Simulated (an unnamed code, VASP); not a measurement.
# SiC (Moissanite 3C): VASP beside the unnamed code, part 2 of 2

Wanted: the spread between two codes on one cell, functional and k mesh. The structure shown comes from an earlier run, which isn't shown and may have moved the atoms alone.

VASP 6.6.1 and the unnamed code.

So far: The starting structure; the unnamed code: elastic constants, LDA.

## 3. VASP: elastic constants, LDA

Level of this step: LDA; plane waves and PAW (Si, C) (VASP).

The same cell, functional (in two slightly different forms) and mesh now go to VASP, with its own data sets.

Lines of VASP's logs that name or quote its potential files are left out.

File INCAR:

```
SYSTEM = SiC
PREC = Accurate
ENCUT = 600
EDIFF = 1E-08
NELM = 120
ISMEAR = 0
SIGMA = 0.01
LREAL = .FALSE.
ALGO = Normal
GGA = CA
NBANDS = 10
LORBIT = 11
LWAVE = .FALSE.
LCHARG = .FALSE.
ISIF = 3
IBRION = 6
NFREE = 2
POTIM = 0.015
NSW = 1
LASPH = .TRUE.
GGA_COMPAT = .FALSE.
EFERMI = MIDGAP
```

File POSCAR:

```
SiC
1.0
   -2.1628607162      0.0000000000      2.1628607162
    0.0000000000      2.1628607162      2.1628607162
   -2.1628607162      2.1628607162      0.0000000000
Si C
1 1
Direct
    0.0000000000      0.0000000000      0.0000000000
    0.2500000000      0.2500000000      0.2500000000
```

File KPOINTS:

```
Automatic mesh
0
Gamma
12 12 12
0 0 0
```

Potentials, in the order of the species: Si and C (LDA family, release 64).

On the command line:

```sh
$ mpirun -np 1 vasp_std
```

Output:

```text
[banner, memory and clock lines left out]
running    1 mpi-ranks, on    1 nodes
 distrk:  each k-point on    1 cores,    1 groups
 distr:  one band on    1 cores,    1 groups

 POSCAR found type information on POSCAR SiC
 POSCAR found :  2 types and       2 ions
 LDA part: xc-table for (Slater(with rela. corr.)+CA(PZ))
 , standard interpolation
 POSCAR, INCAR and KPOINTS ok, starting setup
 FFT: planning ... GRIDC
 FFT: planning ... GRID_SOFT
 FFT: planning ... GRID
 WAVECAR not read
 entering main loop
       N       E                     dE             d eps       ncg     rms          rms(c)
DAV:   1     0.339881149541E+01    0.33988E+01   -0.43725E+03  1472   0.761E+02
DAV:   2    -0.180250226180E+02   -0.21424E+02   -0.20076E+02  1944   0.116E+02
DAV:   3    -0.187436612891E+02   -0.71864E+00   -0.71712E+00  1706   0.188E+01
DAV:   4    -0.187466299157E+02   -0.29686E-02   -0.29684E-02  1640   0.152E+00
DAV:   5    -0.187466449041E+02   -0.14988E-04   -0.14988E-04  1700   0.999E-02    0.930E+00
DAV:   6    -0.167417564719E+02    0.20049E+01   -0.75527E+00  1498   0.132E+01    0.410E+00
DAV:   7    -0.166654709958E+02    0.76285E-01   -0.39619E-01  1696   0.393E+00    0.182E+00
DAV:   8    -0.166448911019E+02    0.20580E-01   -0.27195E-02  1526   0.107E+00    0.178E-01
DAV:   9    -0.166445296796E+02    0.36142E-03   -0.17997E-03  1756   0.248E-01    0.953E-02
DAV:  10    -0.166445439898E+02   -0.14310E-04   -0.11148E-04  1532   0.708E-02    0.318E-02
DAV:  11    -0.166445444134E+02   -0.42355E-06   -0.30027E-06  1734   0.119E-02    0.134E-02
DAV:  12    -0.166445441903E+02    0.22314E-06   -0.67866E-07  1496   0.427E-03    0.588E-04
DAV:  13    -0.166445441896E+02    0.65484E-09   -0.29492E-08  1584   0.116E-03
   1 F= -.16644544E+02 E0= -.16644544E+02  d E =0.000000E+00
[... from here on, the cycles between the ionic steps are left out ...]
   2 F= -.16640279E+02 E0= -.16640279E+02  d E =0.000000E+00
   3 F= -.16637301E+02 E0= -.16637301E+02  d E =0.000000E+00
   8 F= -.16640488E+02 E0= -.16640488E+02  d E =0.000000E+00
   9 F= -.16640488E+02 E0= -.16640488E+02  d E =0.000000E+00
  10 F= -.16640488E+02 E0= -.16640488E+02  d E =0.000000E+00
  11 F= -.16640488E+02 E0= -.16640488E+02  d E =0.000000E+00
  12 F= -.16640488E+02 E0= -.16640488E+02  d E =0.000000E+00
  13 F= -.16640488E+02 E0= -.16640488E+02  d E =0.000000E+00
  14 F= -.16642318E+02 E0= -.16642318E+02  d E =0.000000E+00
  15 F= -.16642318E+02 E0= -.16642318E+02  d E =0.000000E+00
  16 F= -.16642318E+02 E0= -.16642318E+02  d E =0.000000E+00
 Finite differences progress:
  Degree of freedom:   8/  8
  Displacement:        1/  2
  Total:              15/ 16
 bond charge predicted
       N       E                     dE             d eps       ncg     rms          rms(c)
DAV:   1    -0.166454172891E+02   -0.30991E-02   -0.14157E+00  5640   0.839E+00    0.355E-01
DAV:   2    -0.166431805858E+02    0.22367E-02   -0.11730E-02  6370   0.867E-01    0.148E-01
DAV:   3    -0.166423064432E+02    0.87414E-03   -0.29711E-03  6382   0.364E-01    0.263E-02
DAV:   4    -0.166423199113E+02   -0.13468E-04   -0.17313E-04  6244   0.109E-01    0.167E-02
DAV:   5    -0.166423182074E+02    0.17039E-05   -0.28525E-06  6552   0.124E-02    0.278E-03
DAV:   6    -0.166423181937E+02    0.13644E-07   -0.14726E-07  6268   0.278E-03    0.773E-04
DAV:   7    -0.166423181944E+02   -0.64529E-09   -0.41676E-09  3562   0.477E-04
  17 F= -.16642318E+02 E0= -.16642318E+02  d E =0.000000E+00
 Finite differences progress:
  Degree of freedom:   8/  8
  Displacement:        2/  2
  Total:              16/ 16
```

From OUTCAR (step 3):

```text
ion  position               nearest neighbor table
   1  0.000  0.000  0.000-   2 1.87   2 1.87   2 1.87   2 1.87
   2  0.250  0.250  0.250-   1 1.87   1 1.87   1 1.87   1 1.87

  LATTYP: Found a face centered cubic cell.
 ALAT       =     4.3257214324

 Subroutine GETGRP returns: Found 24 space group operations
 (whereof 24 operations were pure point group operations)

The static configuration has the point symmetry T_d .

 Found     72 irreducible k-points:

   k-points           NKPTS =     72   k-points in BZ     NKDIM =     72   number of bands    NBANDS=     10

   dimension x,y,z NGX =    24 NGY =   24 NGZ =   24
   dimension x,y,z NGXF=    48 NGYF=   48 NGZF=   48

   ENCUT  =  600.0 eV  44.10 Ry    6.64 a.u.   6.11  6.11  6.11*2*pi/ulx,y,z

   NELECT =       8.0000    total number of electrons

 k-points in reciprocal lattice and weights: Automatic mesh
   0.00000000  0.00000000  0.00000000       0.001
   0.08333333  0.00000000  0.00000000       0.005
   0.16666667  0.00000000  0.00000000       0.005
   0.25000000  0.00000000  0.00000000       0.005
   0.33333333  0.00000000  0.00000000       0.005
   0.41666667  0.00000000  0.00000000       0.005
   0.50000000  0.00000000  0.00000000       0.002
   0.08333333  0.08333333  0.00000000       0.003
   0.16666667  0.08333333  0.00000000       0.014
[...]
-0.33333333  0.50000000  0.16666667       0.007
  -0.25000000  0.50000000  0.25000000       0.003

 average (electrostatic) potential at core
       1 -81.6215       2 -48.7147

 E-fermi :   8.9946

 k-point     1 :       0.0000    0.0000    0.0000
  band No.  band energies     occupation
      1      -7.1744      2.00000
      2       8.2440      2.00000
      3       8.3169      2.00000
      4       8.3874      2.00000
      5      14.8702      0.00000
      6      15.6350      0.00000
      7      15.6637      0.00000
      8      15.6943      0.00000
      9      22.9063      0.00000
    ...

 k-point     2 :       0.0833    0.0000    0.0000
  band No.  band energies     occupation
      1      -7.0357      2.00000
      2       7.5531      2.00000
      3       8.1978      2.00000
      4       8.2901      2.00000
      5      15.0386      0.00000
      6      15.8126      0.00000
      7      15.8382      0.00000
      8      15.8997      0.00000
      9      22.1199      0.00000
    ...

 k-point     3 :       0.1667    0.0000    0.0000
  band No.  band energies     occupation
      1      -6.6231      2.00000
      2       5.9173      2.00000
      3       7.9579      2.00000
      4       8.0502      2.00000
      5      14.8208      0.00000
      6      16.1528      0.00000
      7      16.2213      0.00000
      8      16.8081      0.00000
      9      21.2990      0.00000
    ...

  Total        0.0968896      0.1025695      0.1025695      0.0000000     -0.1330607      0.0000000
  in kB        7.6713563      8.1210685      8.1210685      0.0000000    -10.5352441      0.0000000
  external PRESSURE =       7.9711644 kB  Pullay stress =       0.0000000 kB

  energy-cutoff  :      600.00
  volume of cell :       20.24
      direct lattice vectors                 reciprocal lattice vectors
    -2.162860716  0.000000000  2.162860716    -0.231175312 -0.231175312  0.231175312
     0.000000000  2.162860716  2.162860716     0.231175312  0.231175312  0.231175312
    -2.162860716  2.162860716  0.000000000    -0.231175312  0.231175312 -0.231175312

 POSITION                                       TOTAL-FORCE (eV/Angst)
 -----------------------------------------------------------------------------------
      0.00000      0.00000      0.00000        -0.296760      0.000000      0.000000
     -1.09643      1.08143      1.08143         0.296760      0.000000      0.000000
 -----------------------------------------------------------------------------------
    total drift:                                0.000039      0.000000      0.000000

  FREE ENERGIE OF THE ION-ELECTRON SYSTEM (eV)
  ---------------------------------------------------
  free  energy   TOTEN  =       -16.6423181944 eV

  energy  without entropy=      -16.6423181944  energy(sigma->0) =      -16.64231819

  SYMMETRIZED ELASTIC MODULI (kBar)
 Direction    XX          YY          ZZ          XY          YZ          ZX
 --------------------------------------------------------------------------------
 XX        4040.9839   1438.3550   1438.3550      0.0000     -0.0000      0.0000
 YY        1438.3550   4040.9839   1438.3550      0.0000      0.0000     -0.0000
 ZZ        1438.3550   1438.3550   4040.9839      0.0000     -0.0000     -0.0000
 XY           0.0000      0.0000      0.0000   2855.4639      0.0000     -0.0000
 YZ          -0.0000      0.0000     -0.0000      0.0000   2855.4639      0.0000
 ZX           0.0000     -0.0000     -0.0000     -0.0000      0.0000   2855.4639
 --------------------------------------------------------------------------------

 Eigenvectors and eigenvalues of the dynamical matrix
 ----------------------------------------------------

   1 f  =   23.973276 THz   150.628536 2PiTHz  799.662415 cm-1    99.145459 meV
             X         Y         Z           dx          dy          dz
      0.000000  0.000000  0.000000     0.000000    0.547312    0.000000
     -1.081430  1.081430  1.081430     0.000000   -0.836929    0.000000

   2 f  =   23.973276 THz   150.628536 2PiTHz  799.662415 cm-1    99.145459 meV
             X         Y         Z           dx          dy          dz
      0.000000  0.000000  0.000000    -0.547312    0.000000    0.000000
     -1.081430  1.081430  1.081430     0.836929    0.000000    0.000000

   3 f  =   23.973276 THz   150.628536 2PiTHz  799.662415 cm-1    99.145459 meV
             X         Y         Z           dx          dy          dz
      0.000000  0.000000  0.000000     0.000000    0.000000   -0.547312
     -1.081430  1.081430  1.081430     0.000000    0.000000    0.836929

   4 f/i=    0.000143 THz     0.000896 2PiTHz    0.004756 cm-1     0.000590 meV
             X         Y         Z           dx          dy          dz
      0.000000  0.000000  0.000000     0.836929    0.000000    0.000000
     -1.081430  1.081430  1.081430     0.547312    0.000000    0.000000

   5 f/i=    0.000143 THz     0.000896 2PiTHz    0.004756 cm-1     0.000590 meV
             X         Y         Z           dx          dy          dz
      0.000000  0.000000  0.000000     0.000000   -0.836929    0.000000
     -1.081430  1.081430  1.081430     0.000000   -0.547312    0.000000

   6 f/i=    0.000143 THz     0.000896 2PiTHz    0.004756 cm-1     0.000590 meV
             X         Y         Z           dx          dy          dz
      0.000000  0.000000  0.000000     0.000000    0.000000    0.836929
     -1.081430  1.081430  1.081430     0.000000    0.000000    0.547312

 ELASTIC MODULI CONTR FROM IONIC RELAXATION (kBar)
 Direction    XX          YY          ZZ          XY          YZ          ZX
 --------------------------------------------------------------------------------
 XX          -0.0000     -0.0000     -0.0000     -0.0000     -0.0000     -0.0000
 YY          -0.0000     -0.0000     -0.0000     -0.0000     -0.0000      0.0000
 ZZ          -0.0000     -0.0000     -0.0000      0.0000     -0.0000     -0.0000
 XY          -0.0000     -0.0000      0.0000   -314.7700      0.0000      0.0000
 YZ          -0.0000     -0.0000     -0.0000      0.0000   -314.7700      0.0000
 ZX          -0.0000      0.0000     -0.0000      0.0000      0.0000   -314.7700
 --------------------------------------------------------------------------------

 TOTAL ELASTIC MODULI (kBar)
 Direction    XX          YY          ZZ          XY          YZ          ZX
 --------------------------------------------------------------------------------
 XX        4040.9839   1438.3550   1438.3550      0.0000     -0.0000     -0.0000
 YY        1438.3550   4040.9839   1438.3550      0.0000      0.0000     -0.0000
 ZZ        1438.3550   1438.3550   4040.9839      0.0000     -0.0000     -0.0000
 XY           0.0000      0.0000      0.0000   2540.6939      0.0000     -0.0000
 YZ          -0.0000      0.0000     -0.0000      0.0000   2540.6939      0.0000
 ZX          -0.0000     -0.0000     -0.0000     -0.0000      0.0000   2540.6939
 --------------------------------------------------------------------------------

 total charge
# of ion       s       p       d       tot
------------------------------------------
    1        0.716   0.999   0.000   1.715
    2        0.829   1.732   0.000   2.561
--------------------------------------------------
tot          1.545   2.731   0.000   4.276

[... 3 further parts left out ...]
```

The last energy, forces, stress and levels in OUTCAR belong to the last displaced cell, not to the cell of POSCAR.

Levels, forces or a CONTCAR printed for this step are those of its last displaced cell, not of the structure at rest.

## 4. Side by side

Known differences besides the potentials themselves: the two LDA forms differ slightly; fixed occupations in the unnamed code, narrow Gaussian smearing in VASP; the cutoff is 1251.72 eV in the unnamed code and 600 eV in VASP; VASP's log shows a relativistic correction to its local exchange, the unnamed code's none; VASP takes each elastic constant from one size of strain, the unnamed code from those that its log lists. Total energies have different zeros and are not compared.

Both answers:

```csv
quantity,unnamed code,VASP,difference
C11 (GPa),403.4,404.1,-0.18 %
C22 (GPa),403.4,404.1,-0.18 %
C33 (GPa),403.4,404.1,-0.18 %
C12 (GPa),140.7,143.8,-2.21 %
C13 (GPa),140.7,143.8,-2.21 %
C23 (GPa),140.7,143.8,-2.21 %
C44 (GPa),254.5,254.1,+0.17 %
C55 (GPa),254.5,254.1,+0.17 %
C66 (GPa),254.5,254.1,+0.17 %
```

## 5. What came out

| Quantity | Value |
| --- | --- |
| difference in C12 (elastic constants, LDA) | -2.2 % |

What this shows: The difference in C12 is -2.2 % (elastic constants, LDA), within the 5 % picked in this series as the mark of a large difference. Such differences can come from data sets, numerical settings and the points named under the comparisons, not from the functional's error against experiment.

[Lines on the potential files, build, host, timing and source positions are cut from VASP's logs without a mark.]

[Logs are printed without paths, hosts, clocks, repeated set-up lines and the standing remarks that a program may print on its own settings, such as how far it seeks lower states.]

[Hosts, paths, dates, database ids (printed as entryN), source tags and the programs' standing remarks are cut or masked in the printed files.]

[VASP runs that did not converge can be left out without a line of their own.]
